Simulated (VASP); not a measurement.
# ZrNbB4 (P6/mmm) in VASP: settings compared

ZrNbB4 is run at these levels: PBEsol+D3(BJ), BLYP+D3(BJ); tasks: relaxation of cell and atoms.

Everything below comes from runs of VASP 6.6.1. Logs are shortened: lines on timing, memory, paths and dates and some standing lists are left out, and cuts for length are marked.

## Step 1: The cell of the first run

It takes space group P6/mmm (No. 191, hexagonal). The conventional cell has a = 3.138 Å, b = 3.138 Å, c = 6.886 Å, α = 90.00°, β = 90.00°, γ = 120.00°. Within 3.3 Å of Zr (site symmetry 6/mmm) lie 12 B at 2.53 Å and 6 Zr at 3.14 Å. Nb (site symmetry 6/mmm) has 12 B at 2.46 Å and 6 Nb at 3.14 Å within 3.3 Å. Within 2.4 Å of B (site symmetry 3m) lie 3 B at 1.81 Å.

## Step 2: Relaxation of cell and atoms, PBEsol+D3(BJ)

The input, INCAR:

```
ALGO = Normal
EDIFF = 1E-6
EDIFFG = -0.03
ENCUT = 600
GGA = PS
IBRION = 2
ISIF = 3
ISMEAR = 1
IVDW = 12
LASPH = True
LCHARG = False
LREAL = False
LWAVE = False
NELM = 80
NSW = 80
PREC = Accurate
SIGMA = 0.15
```

The input, KPOINTS:

```
k-points
0
Gamma
  8 8 3
```

The input, POSCAR:

```
ZrNbB4
1.0
    3.1384436400      0.0000000000      0.0000000000
   -1.5692218200      2.7179719200      0.0000000000
    0.0000000000      0.0000000000      6.8857281300
Zr Nb B
1 1 4
Direct
    0.0000000000      0.0000000000      0.5000000000
    0.0000000000      0.0000000000      0.0000000000
    0.3333333333      0.6666666667      0.7573863300
    0.3333333333      0.6666666667      0.2426136700
    0.6666666667      0.3333333333      0.7573863300
    0.6666666667      0.3333333333      0.2426136700
```

Potentials or basis: VASP PAW PBE potentials, release 64 (Zr_sv, Nb_sv, B).

The run is started by

```bash
$ cat potpaw_PBE.64/Zr_sv/POTCAR potpaw_PBE.64/Nb_sv/POTCAR potpaw_PBE.64/B/POTCAR > POTCAR
$ mpirun -np 1 vasp_std > vasp.out
```

OUTCAR:

```text
EDIFF = 1E-6
   EDIFFG = -0.03
   ENCUT = 600
   GGA = PS
   IBRION = 2
   ISIF = 3
   ISMEAR = 1
   IVDW = 12
   LASPH = True
   LREAL = False
   NELM = 80
   NSW = 80
   PREC = Accurate
 IVDW          = 12

 ion  position               nearest neighbor table
   1  0.000  0.000  0.500-   3 2.53   4 2.53   5 2.53   6 2.53   5 2.53   6 2.53   3 2.53   4 2.53
                             5 2.53   6 2.53   3 2.53   4 2.53   2 3.44   2 3.44
   2  0.000  0.000  0.000-   3 2.46   4 2.46   5 2.46   6 2.46   5 2.46   6 2.46   3 2.46   4 2.46
                             5 2.46   6 2.46   3 2.46   4 2.46   1 3.44   1 3.44
   3  0.333  0.667  0.757-   5 1.81   5 1.81   5 1.81   2 2.46   2 2.46   2 2.46   1 2.53   1 2.53
                             1 2.53
   4  0.333  0.667  0.243-   6 1.81   6 1.81   6 1.81   2 2.46   2 2.46   2 2.46   1 2.53   1 2.53
                             1 2.53
   5  0.667  0.333  0.757-   3 1.81   3 1.81   3 1.81   2 2.46   2 2.46   2 2.46   1 2.53   1 2.53
                             1 2.53
   6  0.667  0.333  0.243-   4 1.81   4 1.81   4 1.81   2 2.46   2 2.46   2 2.46   1 2.53   1 2.53
                             1 2.53

  LATTYP: Found a hexagonal cell.
 ALAT       =     3.1384436400
 C/A-ratio  =     2.1939945144

  Lattice vectors:

 A1 = (   3.1384436400,   0.0000000000,   0.0000000000)
 A2 = (  -1.5692218200,   2.7179719200,   0.0000000000)
 A3 = (   0.0000000000,   0.0000000000,   6.8857281300)

Analysis of symmetry for initial positions (statically):
=====================================================================
 Subroutine PRICEL returns:
 Original cell was already a primitive cell.

 Routine SETGRP: Setting up the symmetry group for a
 hexagonal supercell.

 Subroutine GETGRP returns: Found 24 space group operations
 (whereof 24 operations were pure point group operations)
 out of a pool of 24 trial point group operations.

The static configuration has the point symmetry D_6h.

Analysis of symmetry for dynamics (positions and initial velocities):
=====================================================================
 Subroutine PRICEL returns:
 Original cell was already a primitive cell.

 Routine SETGRP: Setting up the symmetry group for a
 hexagonal supercell.

 Subroutine GETGRP returns: Found 24 space group operations
 (whereof 24 operations were pure point group operations)
 out of a pool of 24 trial point group operations.

The dynamic configuration has the point symmetry D_6h.

 Subroutine INISYM returns: Found 24 space group operations
 (whereof 24 operations are pure point group operations),
 and found     1 'primitive' translations

----------------------------------------------------------------------------------------

                                     Primitive cell

  volume of cell :      58.7366

[... 75 lines left out ...]
   total plane-waves  NPLWV =  43904
   dimension x,y,z NGX =    28 NGY =   28 NGZ =   56
   dimension x,y,z NGXF=    56 NGYF=   56 NGZF=  112
   ions per type =               1   1   4
   NGX,Y,Z   is equivalent  to a cutoff of  14.83, 14.83, 13.52 a.u.
   NGXF,Y,Z  is equivalent  to a cutoff of  29.66, 29.66, 27.04 a.u.
 SYSTEM =  unknown system
   PREC   = accura    normal or accurate (medium, high low for compatibility)
   ISTART =      0    job   : 0-new  1-cont  2-samecut
   ICHARG =      2    charge: 1-file 2-atom 10-const
   ISPIN  =      1    spin polarized calculation?
   LNONCOLLINEAR =      F non collinear calculations
   LSORBIT =      F    spin-orbit coupling
   LASPH  =      T    aspherical Exc in radial PAW
   ENCUT  =  600.0 eV  44.10 Ry    6.64 a.u.   6.27  6.27 13.75*2*pi/ulx,y,z
   NELM   =     80;   NELMIN=  2; NELMDL= -5     # of ELM steps
   EDIFF  = 0.1E-05   stopping-criterion for ELM
   LREAL  =      F    real-space projection
   EDIFFG = -.3E-01   stopping-criterion for IOM
   NSW    =     80    number of steps for IOM
   IBRION =      2    ionic relax: 0-MD 1-quasi-New 2-CG
   NFREE  =      1    steps in history (QN), initial steepest desc. (CG)
   ISIF   =      3    stress and relaxation
   ISYM   =      2    0-nonsym 1-usesym 2-fastsym
   POTIM  = 0.5000    time-step for ionic-motion
   TEBEG  =    0.0;   TEEND  =   0.0 temperature during run
   PSTRESS=    0.0 pullay stress
   NELECT =      37.0000    total number of electrons
   NUPDOWN=      -1.0000    fix difference up-down
   EMIN   =  10.00;   EMAX   =-10.00  energy-range for DOS
   EFERMI =   0.00;   METHOD = LEGACY
   ISMEAR =     1;   SIGMA  =   0.15  broadening in eV -4-tet -1-fermi 0-gaus
   EFERMI_NEDOS =   21; number of points for ismear=-14 and -15
   IALGO  =     38    algorithm
   IMIX   =      4    mixing-type and parameters
     AMIX     =   0.40;   BMIX     =  1.00
     AMIX_MAG =   1.60;   BMIX_MAG =  1.00
  volume/ion in A,a.u.               =       9.79        66.06
  Fermi-wavevector in a.u.,A,eV,Ry     =   1.403371  2.651986 26.795978  1.969449
  Thomas-Fermi vector in A             =   2.526039
   LORBIT       =      0    0 simple, 1 ext, 2 COOP (PROOUT), +10 PAW based schemes
   GGA     = PS    functional components
   LHFCALC =     F    Hartree Fock is set to
   AEXX    =    0.0000 exact exchange contribution
   IVDW    =    12    specifies the selected vdW correction
   LEPSILON=     F    determine dielectric tensor
   LRPA    =     F    only Hartree local field effects (RPA)
 conjugate gradient relaxation of ions
 non-spin polarized calculation
 Methfessel and Paxton  Order N= 1 SIGMA  =   0.15
  energy-cutoff  :      600.00
  volume of cell :       58.74
 maximum number of plane-waves:      2007
 NGX is ok and might be reduce to    28
   NGX = 13   NGY = 13   NGZ = 27

--------------------------------------- Ionic step        1  -------------------------------------------

 number of electron      37.0000001 magnetization

 Free energy of the ion-electron system (eV)
  ---------------------------------------------------
  ext. energy  EPLUGINS =         0.00000000
  ---------------------------------------------------
  free energy    TOTEN  =       -53.82706697 eV

  energy without entropy =      -53.82728796  energy(sigma->0) =      -53.82714064

------------------------ aborting loop because EDIFF is reached ----------------------------------------

 Edisp (eV)   -2.28889

 E8    (eV) :    -1.5140
[... 167 lines left out ...]
--------------------------------------- Ionic step        5  -------------------------------------------

 number of electron      37.0000000 magnetization

 Free energy of the ion-electron system (eV)
  ---------------------------------------------------
  ext. energy  EPLUGINS =         0.00000000
  ---------------------------------------------------
  free energy    TOTEN  =       -53.83234660 eV

  energy without entropy =      -53.83302665  energy(sigma->0) =      -53.83257328

 E-fermi :  12.0881     XC(G=0): -13.0546

 val. band max:       12.0824130880   @ k =   0.2500   0.2500   0.3333
 cond. band min:      12.1795452474   @ k =   0.1250   0.0000   0.0000
 fundamental gap:      0.0971321594
 Fermi energy:        12.0881490792

 k-point     1 :       0.0000    0.0000    0.0000
  band No.  band energies     occupation
      1     -43.4790      2.00000
      2     -36.5423      2.00000
      3     -19.8686      2.00000
      4     -19.2606      2.00000
      5     -19.2606      2.00000
      6     -15.0970      2.00000
[... 526 lines left out ...]
  FREE ENERGIE OF THE ION-ELECTRON SYSTEM (eV)
  ---------------------------------------------------
  free  energy   TOTEN  =       -56.2390269378 eV

  energy  without entropy=      -56.2397069900  energy(sigma->0) =      -56.23925362

 reached required accuracy - stopping structural energy minimisation
```

OSZICAR:

```text
N       E                     dE             d eps       ncg     rms          rms(c)
DAV:   1     0.351912363564E+03    0.35191E+03   -0.20996E+04   880   0.185E+03
DAV:   2    -0.234789755178E+02   -0.37539E+03   -0.36920E+03   990   0.561E+02
DAV:   3    -0.580651843471E+02   -0.34586E+02   -0.33854E+02  1576   0.131E+02
DAV:   4    -0.596833505880E+02   -0.16182E+01   -0.16134E+01  1290   0.239E+01
[... 52 lines left out ...]
DAV:   3    -0.538323638784E+02    0.28187E-02   -0.10176E-02  1236   0.779E-01    0.685E-02
DAV:   4    -0.538323542521E+02    0.96263E-05   -0.69460E-04  1112   0.190E-01    0.418E-02
DAV:   5    -0.538323479439E+02    0.63082E-05   -0.74599E-05  1388   0.593E-02    0.192E-02
DAV:   6    -0.538323465232E+02    0.14207E-05   -0.71623E-06  1106   0.209E-02    0.419E-03
DAV:   7    -0.538323465956E+02   -0.72450E-07   -0.10094E-06   698   0.756E-03
   5 F= -.56239027E+02 E0= -.56239254E+02  d E =-.460843E-02
```

It took 75 s on 1 thread of Intel Xeon 6975P-C (Granite Rapids), shared host; peak memory 0.23 GiB.

Results:

```yaml
Free_energy: -56.2390 eV
Relaxed_volume: 9.32 Å³/atom
Relaxed_cell: a = 3.103 Å, b = 3.103 Å, c = 6.706 Å, α = 90.00°, β = 90.00°, γ = 120.00°
Space_group_after_relaxing_to_0.05_Å: P6/mmm (No. 191)
Energy_gained_by_relaxing: 20.5 meV/atom
Ionic_steps: 5
Pressure_after_relaxing: 0.1 GPa
Largest_force_after_relaxing: 0.015 eV/Å
Dispersion_energy_per_atom: -0.401 eV
```

Forces in eV/Å, atoms in the order of the input:
```
Zr   0.000  0.000  0.000
Nb   0.000  0.000  0.000
B    0.000  0.000  0.015
B    0.000  0.000 -0.015
B    0.000  0.000  0.015
B    0.000  0.000 -0.015
```

Step by step:
| step | energy change (eV) | largest force (eV/Å) | pressure (GPa) | volume (Å³) |
| --- | --- | --- | --- | --- |
| 1 | 0.0000 | 0.0903 | -12.57 | 58.74 |
| 2 | 0.0978 | 0.0211 | 21.27 | 52.45 |
| 3 | -0.1184 | 0.0497 | 0.09 | 55.96 |
| 4 | -0.1185 | 0.0487 | 0.36 | 55.90 |
| 5 | -0.1231 | 0.0151 | 0.13 | 55.92 |

Final structure:
```
Zr Nb B
1.0
     3.10310    0.00000    0.00000
    -1.55155    2.68736    0.00000
     0.00000    0.00000    6.70550
Zr Nb B
1 1 4
Cartesian
  0.0000 0.0000 3.3528
  0.0000 0.0000 6.7055
  0.0000 1.7916 5.0826
  0.0000 1.7916 1.6229
  1.5515 0.8958 5.0826
  1.5515 0.8958 1.6229
```

Levels at points of the mesh, in eV from the Fermi level:
| k point | band 14 | band 15 | band 16 | band 17 | band 18 | band 19 | band 20 | band 21 | band 22 |
| --- | --- | --- | --- | --- | --- | --- | --- | --- | --- |
| (0.00, 0.00, 0.00) | -3.69 | -2.78 | -1.69 | -1.69 | -1.22 | -1.22 | -0.28 | -0.28 | 1.36 |
| (0.50, 0.00, 0.00) | -5.41 | -4.79 | -3.89 | -3.78 | -2.80 | 1.23 | 1.95 | 2.73 | 2.81 |

Caveat: the PAW data sets were made with another functional, which shifts forces and pressure a little; pairwise dispersion overbinds metals, which lowers pressure and volume.

## Step 3: Relaxation of cell and atoms, BLYP+D3(BJ)

The input, INCAR:

```
SYSTEM = ZrNbB4
PREC = Accurate
ENCUT = 600
EDIFF = 1E-7
ISMEAR = 1
SIGMA = 0.15
LREAL = .False.
LASPH = .True.
NELM = 60
ALGO = Normal
ISIF = 3
LWAVE = .False.
LCHARG = .False.
GGA = B5
ALDAX = 1.0
AGGAX = 1.0
AGGAC = 1.0
ALDAC = 0.0
IVDW = 12
VDW_S6 = 1.0
VDW_S8 = 2.6996
VDW_A1 = 0.4298
VDW_A2 = 4.2359
IBRION = 2
NSW = 80
EDIFFG = -0.03
```

The input, KPOINTS:

```
Automatic mesh
0
Gamma
  8 8 3
  0 0 0
```

POSCAR is that of step 2.

Potentials or basis: VASP PAW PBE potentials, release 64 (Zr_sv, Nb_sv, B).

The run is started by

```bash
$ cat potpaw_PBE.64/Zr_sv/POTCAR potpaw_PBE.64/Nb_sv/POTCAR potpaw_PBE.64/B/POTCAR > POTCAR
$ mpirun -np 1 vasp_std > vasp.out
```

OUTCAR:

```text
SYSTEM = ZrNbB4
   PREC = Accurate
   ENCUT = 600
   EDIFF = 1E-7
   ISMEAR = 1
   LREAL = .False.
   LASPH = .True.
   NELM = 60
   ISIF = 3
   GGA = B5
   IVDW = 12
   IBRION = 2
   NSW = 80
   EDIFFG = -0.03
 IVDW          = 12

 ion  position               nearest neighbor table
   1  0.000  0.000  0.500-   3 2.53   4 2.53   5 2.53   6 2.53   5 2.53   6 2.53   3 2.53   4 2.53
                             5 2.53   6 2.53   3 2.53   4 2.53   2 3.44   2 3.44
   2  0.000  0.000  0.000-   3 2.46   4 2.46   5 2.46   6 2.46   5 2.46   6 2.46   3 2.46   4 2.46
                             5 2.46   6 2.46   3 2.46   4 2.46   1 3.44   1 3.44
   3  0.333  0.667  0.757-   5 1.81   5 1.81   5 1.81   2 2.46   2 2.46   2 2.46   1 2.53   1 2.53
                             1 2.53
   4  0.333  0.667  0.243-   6 1.81   6 1.81   6 1.81   2 2.46   2 2.46   2 2.46   1 2.53   1 2.53
                             1 2.53
   5  0.667  0.333  0.757-   3 1.81   3 1.81   3 1.81   2 2.46   2 2.46   2 2.46   1 2.53   1 2.53
                             1 2.53
   6  0.667  0.333  0.243-   4 1.81   4 1.81   4 1.81   2 2.46   2 2.46   2 2.46   1 2.53   1 2.53
                             1 2.53

  LATTYP: Found a hexagonal cell.
 ALAT       =     3.1384436400
 C/A-ratio  =     2.1939945144

  Lattice vectors:

 A1 = (   3.1384436400,   0.0000000000,   0.0000000000)
 A2 = (  -1.5692218200,   2.7179719200,   0.0000000000)
 A3 = (   0.0000000000,   0.0000000000,   6.8857281300)

Analysis of symmetry for initial positions (statically):
=====================================================================
 Subroutine PRICEL returns:
 Original cell was already a primitive cell.

[... 156 lines left out ...]
 non-spin polarized calculation
 Methfessel and Paxton  Order N= 1 SIGMA  =   0.15
  energy-cutoff  :      600.00
  volume of cell :       58.74
 maximum number of plane-waves:      2007
 NGX is ok and might be reduce to    28
   NGX = 13   NGY = 13   NGZ = 27

--------------------------------------- Ionic step        1  -------------------------------------------

 number of electron      37.0000001 magnetization

 Free energy of the ion-electron system (eV)
  ---------------------------------------------------
  ext. energy  EPLUGINS =         0.00000000
  ---------------------------------------------------
  free energy    TOTEN  =       -44.81425546 eV

  energy without entropy =      -44.81398811  energy(sigma->0) =      -44.81416635

------------------------ aborting loop because EDIFF is reached ----------------------------------------

 Edisp (eV)   -5.67427

 E8    (eV) :    -4.1572
[... 167 lines left out ...]
--------------------------------------- Ionic step        5  -------------------------------------------

 number of electron      37.0000001 magnetization

 Free energy of the ion-electron system (eV)
  ---------------------------------------------------
  ext. energy  EPLUGINS =         0.00000000
  ---------------------------------------------------
  free energy    TOTEN  =       -44.66369262 eV

  energy without entropy =      -44.66292767  energy(sigma->0) =      -44.66343764

 E-fermi :  12.5045     XC(G=0): -12.2407

 val. band max:       12.3798405373   @ k =   0.1250   0.0000   0.3333
 cond. band min:      12.5186269399   @ k =   0.2500   0.2500   0.3333
 fundamental gap:      0.1387864026
 Fermi energy:        12.5044738147

 k-point     1 :       0.0000    0.0000    0.0000
  band No.  band energies     occupation
      1     -43.1735      2.00000
      2     -36.4174      2.00000
      3     -19.5979      2.00000
      4     -19.0112      2.00000
      5     -19.0112      2.00000
      6     -14.9507      2.00000
[... 526 lines left out ...]
  FREE ENERGIE OF THE ION-ELECTRON SYSTEM (eV)
  ---------------------------------------------------
  free  energy   TOTEN  =       -50.5514287786 eV

  energy  without entropy=      -50.5506638226  energy(sigma->0) =      -50.55117379

 reached required accuracy - stopping structural energy minimisation
```

CONTCAR:

```text
ZrNbB4
   1.00000000000000
     3.0946028262094107   -0.0000000000000000   -0.0000000000000000
    -1.5473014131047054    2.6800046615592898    0.0000000000000000
     0.0000000000000000   -0.0000000000000000    6.8323095678793422
  Zr              Nb              B
     1     1     4
Direct
     0.0000000000000000    0.0000000000000000    0.5000000000000000
     0.0000000000000000    0.0000000000000000    1.0000000000000000
     0.3333333332999970    0.6666666667000030    0.7576853111053957
     0.3333333332999970    0.6666666667000030    0.2423146888946041
     0.6666666667000030    0.3333333332999970    0.7576853111053957
     0.6666666667000030    0.3333333332999970    0.2423146888946041

  0.00000000E+00  0.00000000E+00  0.00000000E+00
  0.00000000E+00  0.00000000E+00  0.00000000E+00
  0.00000000E+00  0.00000000E+00  0.00000000E+00
  0.00000000E+00  0.00000000E+00  0.00000000E+00
  0.00000000E+00  0.00000000E+00  0.00000000E+00
  0.00000000E+00  0.00000000E+00  0.00000000E+00
```

It took 2.1 min on 1 thread of Intel Xeon 6975P-C (Granite Rapids), shared host; peak memory 0.24 GiB.

Results:

```yaml
Free_energy: -50.5514 eV
Relaxed_volume: 9.44 Å³/atom
Relaxed_cell: a = 3.095 Å, b = 3.095 Å, c = 6.832 Å, α = 90.00°, β = 90.00°, γ = 120.00°
Space_group_after_relaxing_to_0.05_Å: P6/mmm (No. 191)
Energy_gained_by_relaxing: 10.5 meV/atom
Ionic_steps: 5
Pressure_after_relaxing: 0.1 GPa
Largest_force_after_relaxing: 0.015 eV/Å
Dispersion_energy_per_atom: -0.981 eV
```

Forces on the atoms (eV/Å):
```
Zr   0.000  0.000  0.000
Nb   0.000  0.000  0.000
B    0.000  0.000  0.015
B    0.000  0.000 -0.015
B    0.000  0.000  0.015
B    0.000  0.000 -0.015
```

Stress tensor (GPa, compression positive):
```
0.03 0.00 0.00
0.00 0.03 0.00
0.00 0.00 0.26
```

Step by step:
```tsv
step	energy change (eV)	largest force (eV/Å)	pressure (GPa)	volume (Å³)
1	0.0000	0.0433	-9.14	58.74
2	0.0453	0.0001	13.94	54.11
3	-0.0625	0.0265	-0.04	56.68
4	-0.0625	0.0261	0.15	56.64
5	-0.0629	0.0152	0.10	56.66
```

Final structure:
```
Zr Nb B
1.0
     3.09460    0.00000    0.00000
    -1.54730    2.68000    0.00000
     0.00000    0.00000    6.83231
Zr Nb B
1 1 4
Direct
  0.00000 0.00000 0.50000
  0.00000 0.00000 0.00000
  0.33333 0.66667 0.75769
  0.33333 0.66667 0.24231
  0.66667 0.33333 0.75769
  0.66667 0.33333 0.24231
```

Levels at points of the mesh, in eV from the Fermi level:
```
           k point  band 14  band 15  band 16  band 17  band 18  band 19  band 20  band 21  band 22
(0.00, 0.00, 0.00)    -3.52    -2.96    -1.70    -1.70    -0.97    -0.97    -0.28    -0.28     0.93
(0.50, 0.00, 0.00)    -5.21    -4.84    -3.86    -3.59    -2.69     1.15     1.83     2.50     2.69
```

Caveat: the PAW data sets were made with another functional, which shifts forces and pressure a little; pairwise dispersion overbinds metals, which lowers pressure and volume.
